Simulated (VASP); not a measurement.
# LaPb2 (I4/mmm) in VASP: a series of runs

The runs below take LaPb2 through single point, with PBEsol, PBE, AM05.

All numbers are computed with VASP 6.6.1; they aren't measurements. Logs are shortened: lines on timing, memory, paths and dates and some standing lists are left out, and cuts for length are marked.

## 1. Starting point

It takes space group I4/mmm (No. 139, tetragonal). The conventional cell has a = 4.133 Å, b = 4.133 Å, c = 11.277 Å, α = 90.00°, β = 90.00°, γ = 90.00°. Pb (site symmetry 4mm) is surrounded by 4 Pb at 3.26 Å and 5 La at 3.54 to 3.60 Å. La (site symmetry 4/mmm) is surrounded by 10 Pb at 3.54 to 3.60 Å.

The cell comes from a database or a generator and needn't be the stable form of this composition.

## 2. Single point, PBEsol

INCAR reads:

```
SYSTEM = LaPb2
PREC     = Accurate       ! precision mode
ENCUT    = 520            ! plane-wave cutoff, eV
EDIFF    = 1E-7           ! SCF threshold, eV
ISMEAR   = 0              ! smearing method
SIGMA    = 0.05           ! smearing width, eV
LREAL    = .False.        ! projectors in reciprocal space
LASPH    = .True.         ! aspherical terms in the spheres
NELM     = 60             ! most SCF steps
ALGO     = Normal         ! electronic algorithm
ISIF     = 2              ! what is computed and relaxed
LWAVE    = .False.        ! write WAVECAR
LCHARG   = .True.         ! write CHGCAR
GGA      = PS             ! functional
LELF     = .True.         ! ELF
LVHAR    = .True.       
NBANDS   = 26             ! bands
```

KPOINTS reads:

```
regular mesh
0
Gamma
  9 9 9
  0 0 0
```

POSCAR reads:

```
LaPb2
1.0
   -2.0663430000      2.0663430000      5.6384500000
    2.0663430000     -2.0663430000      5.6384500000
    2.0663430000      2.0663430000     -5.6384500000
Pb La
2 1
Cartesian
    0.0000000000      0.0000000000      7.7404021370
    0.0000000000      0.0000000000      3.5364978630
    0.0000000000      0.0000000000      0.0000000000
```

Potentials or basis: VASP PAW PBE potentials, release 54 (Pb_d, La).

Started as:

```bash
> cat potpaw_PBE.54/Pb_d/POTCAR potpaw_PBE.54/La/POTCAR > POTCAR
> mpirun -np 1 vasp_std > vasp.out
```

OUTCAR:

```text
SYSTEM = LaPb2
   PREC = Accurate
   ENCUT = 520
   EDIFF = 1E-7
   ISMEAR = 0
   LREAL = .False.
   LASPH = .True.
   NELM = 60
   ISIF = 2
   GGA = PS

 ion  position               nearest neighbor table
   1  0.686  0.686  0.000-   2 3.26   2 3.26   2 3.26   2 3.26   3 3.54   3 3.60   3 3.60   3 3.60
                             3 3.60
   2  0.314  0.314  0.000-   1 3.26   1 3.26   1 3.26   1 3.26   3 3.54   3 3.60   3 3.60   3 3.60
                             3 3.60
   3  0.000  0.000  0.000-   1 3.54   2 3.54   1 3.60   2 3.60   1 3.60   1 3.60   1 3.60   2 3.60
                             2 3.60   2 3.60

  LATTYP: Found a body centered tetragonal cell.
 ALAT       =     4.1326860000
 C/A-ratio  =     2.7287096092

  Lattice vectors:

 A1 = (  -2.0663430000,   2.0663430000,   5.6384500000)
 A2 = (   2.0663430000,  -2.0663430000,   5.6384500000)
 A3 = (   2.0663430000,   2.0663430000,  -5.6384500000)

Analysis of symmetry for initial positions (statically):
=====================================================================
 Subroutine PRICEL returns:
 Original cell was already a primitive cell.

 Routine SETGRP: Setting up the symmetry group for a
 body centered tetragonal supercell.

 Subroutine GETGRP returns: Found 16 space group operations
 (whereof 16 operations were pure point group operations)
 out of a pool of 16 trial point group operations.

The static configuration has the point symmetry D_4h.

Analysis of symmetry for dynamics (positions and initial velocities):
=====================================================================
 Subroutine PRICEL returns:
 Original cell was already a primitive cell.

 Routine SETGRP: Setting up the symmetry group for a
 body centered tetragonal supercell.

 Subroutine GETGRP returns: Found 16 space group operations
 (whereof 16 operations were pure point group operations)
 out of a pool of 16 trial point group operations.

The dynamic configuration has the point symmetry D_4h.

 Subroutine INISYM returns: Found 16 space group operations
 (whereof 16 operations are pure point group operations),
 and found     1 'primitive' translations

----------------------------------------------------------------------------------------

                                     Primitive cell

  volume of cell :      96.2996

  direct lattice vectors                    reciprocal lattice vectors
    -2.066343000  2.066343000  5.638450000     0.000000000  0.241973380  0.088676853
     2.066343000 -2.066343000  5.638450000     0.241973380  0.000000000  0.088676853
     2.066343000  2.066343000 -5.638450000     0.241973380  0.241973380  0.000000000

  length of vectors
     6.350721627  6.350721627  6.350721627     0.257710498  0.257710498  0.342202036

  position of ions in fractional coordinates (direct lattice)
     0.686394500  0.686394500  0.000000000
     0.313605500  0.313605500  0.000000000
     0.000000000  0.000000000  0.000000000

  ion indices of the primitive-cell ions
   primitive index   ion index
                 1           1
                 2           2
                 3           3

----------------------------------------------------------------------------------------

 KPOINTS: regular mesh

Automatic generation of k-mesh.
 Grid dimensions read from file:
 generate k-points for:    9    9    9

 Generating k-lattice:

  Cartesian coordinates                     Fractional coordinates (reciprocal lattice)
     0.000000000  0.026885931  0.009852984     0.111111111  0.000000000 -0.000000000
     0.026885931  0.000000000  0.009852984     0.000000000  0.111111111 -0.000000000
     0.026885931  0.026885931  0.000000000     0.000000000  0.000000000  0.111111111

  Length of vectors
     0.028634500  0.028634500  0.038022448

  Shift w.r.t. Gamma in fractional coordinates (k-lattice)
     0.000000000  0.000000000  0.000000000

 Subroutine IBZKPT returns following result:
 ===========================================

 Found     75 irreducible k-points:

 Following reciprocal coordinates:
            Coordinates               Weight
  0.000000  0.000000  0.000000      1.000000
  0.111111  0.000000 -0.000000      8.000000
  0.222222  0.000000 -0.000000      8.000000
  0.333333  0.000000 -0.000000      8.000000
  0.444444  0.000000 -0.000000      8.000000
  0.111111  0.111111 -0.000000      8.000000
[... 16 lines left out ...]
 -0.333333  0.333333  0.000000      4.000000
  0.444444  0.444444 -0.000000      8.000000
 [... further k-points ...]
   k-points           NKPTS =     75   k-points in BZ     NKDIM =     75   number of bands    NBANDS=     26
   number of dos      NEDOS =    301   number of ions     NIONS =      3
   total plane-waves  NPLWV = 110592
   dimension x,y,z NGX =    48 NGY =   48 NGZ =   48
   dimension x,y,z NGXF=    96 NGYF=   96 NGZF=   96
   ions per type =               2   1
   NGX,Y,Z   is equivalent  to a cutoff of  12.57, 12.57, 12.57 a.u.
[... 31 lines left out ...]
     AMIX_MAG =   1.60;   BMIX_MAG =  1.00
  volume/ion in A,a.u.               =      32.10       216.62
  Fermi-wavevector in a.u.,A,eV,Ry     =   1.211216  2.288866 19.960340  1.467044
  Thomas-Fermi vector in A             =   2.346738
   LORBIT       =      0    0 simple, 1 ext, 2 COOP (PROOUT), +10 PAW based schemes
   GGA     = PS    functional components
   LHFCALC =     F    Hartree Fock is set to
   AEXX    =    0.0000 exact exchange contribution
   IVDW    =     0    specifies the selected vdW correction
   LEPSILON=     F    determine dielectric tensor
   LRPA    =     F    only Hartree local field effects (RPA)
 non-spin polarized calculation
 Gauss-broadening in eV      SIGMA  =   0.05
  energy-cutoff  :      520.00
  volume of cell :       96.30
 maximum number of plane-waves:      2609
   NGX = 23   NGY = 23   NGZ = 23

 number of electron      38.9999999 magnetization

 Free energy of the ion-electron system (eV)
  ---------------------------------------------------
  ext. energy  EPLUGINS =         0.00000000
  ---------------------------------------------------
  free energy    TOTEN  =       -14.30939458 eV

  energy without entropy =      -14.30595348  energy(sigma->0) =      -14.30767403

 E-fermi :   7.3954     XC(G=0): -10.1435

 val. band max:        7.3876188008   @ k =   0.1111   0.1111  -0.0000
 cond. band min:       7.4016997775   @ k =  -0.3333   0.4444   0.3333
 fundamental gap:      0.0140809767
 Fermi energy:         7.3954138057

 k-point     1 :       0.0000    0.0000    0.0000
  band No.  band energies     occupation
      1     -25.7207      2.00000
      2      -9.5783      2.00000
      3      -9.3904      2.00000
      4      -9.3904      2.00000
      5      -9.3438      2.00000
      6      -9.3031      2.00000
[... 18 lines left out ...]
     25       9.0654      0.00000
     26       9.0746      0.00000

 k-point     2 :       0.1111    0.0000   -0.0000
  band No.  band energies     occupation
      1     -25.7183      2.00000
      2      -9.5788      2.00000
      3      -9.4398      2.00000
      4      -9.4184      2.00000
      5      -9.2926      2.00000
      6      -9.2729      2.00000
[... 18 lines left out ...]
     25       9.0566      0.00000
     26       9.0783      0.00000

 k-point     3 :       0.2222    0.0000   -0.0000
  band No.  band energies     occupation
      1     -25.7121      2.00000
      2      -9.5772      2.00000
      3      -9.4890      2.00000
      4      -9.4734      2.00000
      5      -9.2621      2.00000
      6      -9.2144      2.00000
[... 18 lines left out ...]
     25       9.0513      0.00000
     26       9.0964      0.00000

 k-point     4 :       0.3333    0.0000   -0.0000
  band No.  band energies     occupation
      1     -25.7052      2.00000
      2      -9.5765      2.00000
      3      -9.5633      2.00000
      4      -9.4711      2.00000
      5      -9.2598      2.00000
      6      -9.2280      2.00000
[... 18 lines left out ...]
     25       9.0745      0.00000
     26       9.1193      0.00000
[... 496 lines left out ...]
      1     -25.6857      2.00000
      2      -9.6517      2.00000
      3      -9.5726      2.00000
      4      -9.5615      2.00000
      5      -9.2706      2.00000
      6      -9.2014      2.00000
[... 18 lines left out ...]
     25       9.1301      0.00000
     26       9.1363      0.00000

 k-point    23 :      -0.3333    0.3333    0.0000
  band No.  band energies     occupation
      1     -25.6902      2.00000
      2      -9.6095      2.00000
      3      -9.5467      2.00000
      4      -9.5373      2.00000
      5      -9.3145      2.00000
      6      -9.2322      2.00000
[... 18 lines left out ...]
     25       9.1149      0.00000
     26       9.1195      0.00000

 k-point    24 :       0.4444    0.4444   -0.0000
  band No.  band energies     occupation
      1     -25.6813      2.00000
      2      -9.6672      2.00000
      3      -9.6300      2.00000
      4      -9.5839      2.00000
      5      -9.1974      2.00000
      6      -9.1741      2.00000
[... 18 lines left out ...]
     25       9.1383      0.00000
     26       9.1559      0.00000

 [... further k-points ...]
[... 5 lines left out ...]
  --------------------------------------------------------------------------------------
  -------------------------------------------------------------------------------------
  Total       -1.8684459     -1.8684459     -1.1029661      0.0000000      0.0000000      0.0000000
  in kB      -31.0861221    -31.0861221    -18.3505117      0.0000000      0.0000000      0.0000000
  external PRESSURE =     -26.8409186 kB  Pullay stress =       0.0000000 kB

 VOLUME and BASIS-vectors are now :
 -----------------------------------------------------------------------------
  energy-cutoff  :      520.00
  volume of cell :       96.30
      direct lattice vectors                 reciprocal lattice vectors
    -2.066343000  2.066343000  5.638450000     0.000000000  0.241973380  0.088676853
     2.066343000 -2.066343000  5.638450000     0.241973380  0.000000000  0.088676853
     2.066343000  2.066343000 -5.638450000     0.241973380  0.241973380  0.000000000

 POSITION                                       TOTAL-FORCE (eV/Angst)
 -----------------------------------------------------------------------------------
      0.00000      0.00000      7.74040        -0.000000     -0.000000      0.010521
      0.00000      0.00000      3.53650         0.000000      0.000000     -0.010521
      0.00000      0.00000      0.00000         0.000000      0.000000      0.000000
 -----------------------------------------------------------------------------------
    total drift:                               -0.000000     -0.000000      0.000000

  FREE ENERGIE OF THE ION-ELECTRON SYSTEM (eV)
  ---------------------------------------------------
  free  energy   TOTEN  =       -14.3093945825 eV

  energy  without entropy=      -14.3059534770  energy(sigma->0) =      -14.30767403
```

It took 9 min on 1 thread of Intel Xeon Platinum 8375C at 2.90GHz (Ice Lake), shared host; peak memory 0.46 GiB.

What came out:

```yaml
Free_energy: -14.3094 eV
Pressure: -2.7 GPa
Largest_force: 0.011 eV/Å
Band_gap_on_the_k_mesh: none (metal or under the smearing width)
```

Forces in eV/Å, atoms in the order of the input:
```
Pb   0.000  0.000  0.011
Pb   0.000  0.000 -0.011
La   0.000  0.000  0.000
```

Caveat: the PAW data sets were made with another functional, which shifts forces and pressure a little.

## 3. Single point, PBEsol

run.py reads:

```python
from ase.calculators.vasp import Vasp
from ase.dft.bandgap import bandgap
from ase.io import read

atoms = read('LaPb2.xyz')
calc = Vasp(
    directory='calc',
    xc='pbesol',
    pp='PBE',
    setups='recommended',
    pp_version='54',
    prec='Accurate',
    encut=520,
    ediff=1e-07,
    ismear=0,
    sigma=0.05,
    lreal=False,
    lasph=True,
    nelm=80,
    algo='Normal',
    isif=2,
    lwave=False,
    lcharg=False,
    kpts=[9, 9, 9],
    gamma=True,
    nbands=26,
)
atoms.calc = calc

print('energy (eV):', atoms.get_potential_energy())
print('free energy (eV):', atoms.get_potential_energy(force_consistent=True))
print('forces (eV/A):')
print(atoms.get_forces())
print('stress (eV/A^3, Voigt):', atoms.get_stress())
print('Fermi level (eV):', calc.get_fermi_level())
gap, top, bottom = bandgap(calc)
print('band gap (eV):', gap, 'from (spin, k, band)', top, 'to', bottom)
```

LaPb2.xyz reads:

```xyz
3
Lattice="-2.0663430000 2.0663430000 5.6384500000 2.0663430000 -2.0663430000 5.6384500000 2.0663430000 2.0663430000 -5.6384500000" Properties=species:S:1:pos:R:3 pbc="T T T"
Pb     0.0000000000      0.0000000000      7.7404021370
Pb     0.0000000000      0.0000000000      3.5364978630
La     0.0000000000      0.0000000000      0.0000000000
```

Potentials or basis: VASP PAW PBE potentials, release 54 (Pb_d, La).

Started as:

```bash
> python run.py
```

It took 12 min on 1 thread of Intel Xeon Platinum 8375C at 2.90GHz (Ice Lake), shared host; peak memory 0.46 GiB.

The run converged. Its results:

| Quantity | Value |
| --- | --- |
| Free energy | -14.3094 eV |
| Pressure | -2.7 GPa |
| Largest force | 0.011 eV/Å |
| Band gap on the k mesh | none (metal or under the smearing width) |

Forces in eV/Å, atoms in the order of the input:
```
Pb   0.000  0.000  0.011
Pb   0.000  0.000 -0.011
La   0.000  0.000  0.000
```

Stress tensor (GPa, compression positive):
```
-3.11  0.00  0.00
 0.00 -3.11  0.00
 0.00  0.00 -1.84
```

Levels at points of the mesh, in eV from the Fermi level:
```csv
k point,band 16,band 17,band 18,band 19,band 20,band 21,band 22,band 23,band 24,band 25
"(0.00, 0.00, 0.00)",-6.11,-2.61,-0.72,-0.72,-0.18,1.06,1.42,1.48,1.48,1.67
```

Caveat: the PAW data sets were made with another functional, which shifts forces and pressure a little.

## 4. Single point, PBE

INCAR reads:

```
PREC     = Accurate       # precision mode
ENCUT    = 520            # plane-wave cutoff, eV
EDIFF    = 1E-6           # SCF threshold, eV
ISMEAR   = 0              # smearing method
SIGMA    = 0.02           # smearing width, eV
LREAL    = False          # projectors in reciprocal space
LASPH    = True           # aspherical terms in the spheres
NELM     = 80             # most SCF steps
ALGO     = Normal         # electronic algorithm
ISIF     = 2              # what is computed and relaxed
LWAVE    = False          # write WAVECAR
LCHARG   = True           # write CHGCAR
GGA      = PE             # functional
LELF     = True           # ELF
LVHAR    = True         
NBANDS   = 26             # bands
```

KPOINTS reads:

```
regular mesh
0
Gamma
  9 9 9
```

POSCAR reads:

```
LaPb2
6.3507
   -0.325372478624      0.325372478624      0.887847008991
    0.325372478624     -0.325372478624      0.887847008991
    0.325372478624      0.325372478624     -0.887847008991
Pb La
2 1
Direct
    0.6863945000      0.6863945000      0.0000000000
    0.3136055000      0.3136055000      0.0000000000
    0.0000000000      0.0000000000      0.0000000000
```

Potentials or basis: VASP PAW PBE potentials, release 64 (Pb_d, La).

Started as:

```bash
> cat potpaw_PBE.64/Pb_d/POTCAR potpaw_PBE.64/La/POTCAR > POTCAR
> mpirun -np 1 vasp_std > vasp.out
```

Run time: 2.9 min. Hardware: 1 thread of Intel Xeon 6975P-C (Granite Rapids), shared host; peak memory 0.46 GiB.

The run converged. Its results:

```
Free energy            : -12.9364 eV
Pressure               : 0.0 GPa
Largest force          : 0.067 eV/Å
Band gap on the k mesh : none (metal or under the smearing width)
```

Forces in eV/Å, atoms in the order of the input:
```
Pb   0.000  0.000 -0.067
Pb   0.000  0.000  0.067
La   0.000  0.000  0.000
```

Stress tensor (GPa, compression positive):
```
-0.44  0.00  0.00
 0.00 -0.44  0.00
 0.00  0.00  0.85
```

Levels at points of the mesh, in eV from the Fermi level:
```
           k point  band 18  band 19  band 20  band 21  band 22  band 23
(0.00, 0.00, 0.00)    -0.72    -0.72    -0.19     1.04     1.34     1.41
```

## 5. Single point, PBE

Edit run.py of step 3 so:

```diff
@@ -1,20 +1,24 @@
+from ase import Atoms
 from ase.calculators.vasp import Vasp
 from ase.dft.bandgap import bandgap
-from ase.io import read
 
-atoms = read('LaPb2.xyz')
+atoms = Atoms(
+    ['Pb', 'Pb', 'La'],
+    cell=[[-2.066343, 2.066343, 5.63845], [2.066343, -2.066343, 5.63845], [2.066343, 2.066343, -5.63845]],
+    scaled_positions=[[0.6863945, 0.6863945, 0.0], [0.3136055, 0.3136055, 0.0], [0.0, 0.0, 0.0]],
+    pbc=True,
+)
 calc = Vasp(
     directory='calc',
-    xc='pbesol',
+    xc='pbe',
     pp='PBE',
     setups='recommended',
-    pp_version='54',
     prec='Accurate',
     encut=520,
-    ediff=1e-07,
+    ediff=1e-06,
     ismear=0,
-    sigma=0.05,
+    sigma=0.02,
     lreal=False,
     lasph=True,
-    nelm=80,
+    nelm=60,
     algo='Normal',
```

Started as:

```bash
> python run.py
```

It took 2.8 min on 1 thread of Intel Xeon 6975P-C (Granite Rapids), shared host; peak memory 0.46 GiB.

Results (log left out):

- Free energy: -12.9364 eV
- Pressure: 0.0 GPa
- Largest force: 0.067 eV/Å
- Band gap on the k mesh: none (metal or under the smearing width)

Forces on the atoms (eV/Å):
```
Pb   0.000  0.000 -0.067
Pb   0.000  0.000  0.067
La   0.000  0.000  0.000
```

Stress tensor (GPa, compression positive):
```
-0.44  0.00  0.00
 0.00 -0.44  0.00
 0.00  0.00  0.85
```

Levels at points of the mesh, in eV from the Fermi level:
```tsv
k point	band 18	band 19	band 20	band 21	band 22	band 23
(0.00, 0.00, 0.00)	-0.72	-0.72	-0.19	1.04	1.34	1.41
```

The run has no spin-orbit coupling, so splittings on La, Pb are missing.

## 6. Single point, AM05 (cell strained at random at fixed volume)

INCAR reads:

```
PREC = Accurate
ENCUT = 500
EDIFF = 1E-6
ISMEAR = 1
SIGMA = 0.2
LREAL = F
LASPH = T
NELM = 60
ALGO = Normal
ISIF = 2
LWAVE = F
LCHARG = F
GGA = AM
```

KPOINTS reads:

```
Automatic mesh
0
Gamma
  9 9 9
```

POSCAR reads:

```
LaPb2
1.0
   -2.0978580000      2.1002160000      5.5498800000
    1.9763320000     -2.0948530000      5.5033780000
    2.1383970000      2.1353920000     -5.5479140000
Pb La
2 1
Cartesian
   -0.0834147780      0.0036811337      7.5868954983
   -0.0381112220      0.0016818663      3.4663625017
    0.0000000000      0.0000000000      0.0000000000
```

Potentials or basis: VASP PAW PBE potentials, release 64 (Pb, La).

Started as:

```bash
> cat potpaw_PBE.64/Pb/POTCAR potpaw_PBE.64/La/POTCAR > POTCAR
> mpirun -np 1 vasp_std > vasp.out
```

Run time: 10 min. Hardware: 1 thread of Intel Xeon 6975P-C (Granite Rapids), shared host; peak memory 0.82 GiB.

Results (log left out):

```yaml
Free_energy: -13.3836 eV
Pressure: -2.2 GPa
Largest_force: 0.036 eV/Å
Band_gap_on_the_k_mesh: none (metal or under the smearing width)
```

Forces on the atoms (eV/Å):
```
Pb  -0.001  0.003 -0.036
Pb   0.001 -0.003  0.036
La   0.000  0.000  0.000
```

Stress tensor (GPa, compression positive):
```
-3.21  0.14  0.19
 0.14 -3.01  0.02
 0.19  0.02 -0.28
```

Levels at points of the mesh, in eV from the Fermi level:
```tsv
k point	band 7	band 8	band 9	band 10	band 11	band 12	band 13
(0.00, 0.00, 0.00)	-2.59	-1.01	-0.57	-0.14	1.04	1.40	1.43
```

Caveat: the PAW data sets were made with another functional, which shifts forces and pressure a little.

## 7. Summary

| level | potentials or basis | cell | cutoff (eV) | smearing | gap on the mesh (eV) | pressure (GPa) | largest force (eV/Å) |
| --- | --- | --- | --- | --- | --- | --- | --- |
| PBEsol | VASP PAW PBE potentials, release 54 (Pb_d, La) | as given | 520 | gaussian 0.05 eV | none | -2.7 | 0.01 |
| PBE | VASP PAW PBE potentials, release 64 (Pb_d, La) | as given | 520 | gaussian 0.02 eV | none | 0.0 | 0.07 |
| AM05 | VASP PAW PBE potentials, release 64 (Pb, La) | cell strained at random at fixed volume | 500 | methfessel-paxton 0.2 eV | none | -2.2 | 0.04 |

Alike in all rows: task single point; no spin polarisation; k mesh 9 × 9 × 9.

Caveats: the PAW data sets were made with another functional, which shifts forces and pressure a little (some runs).

Absolute energies hang on the potentials; compare differences alone.
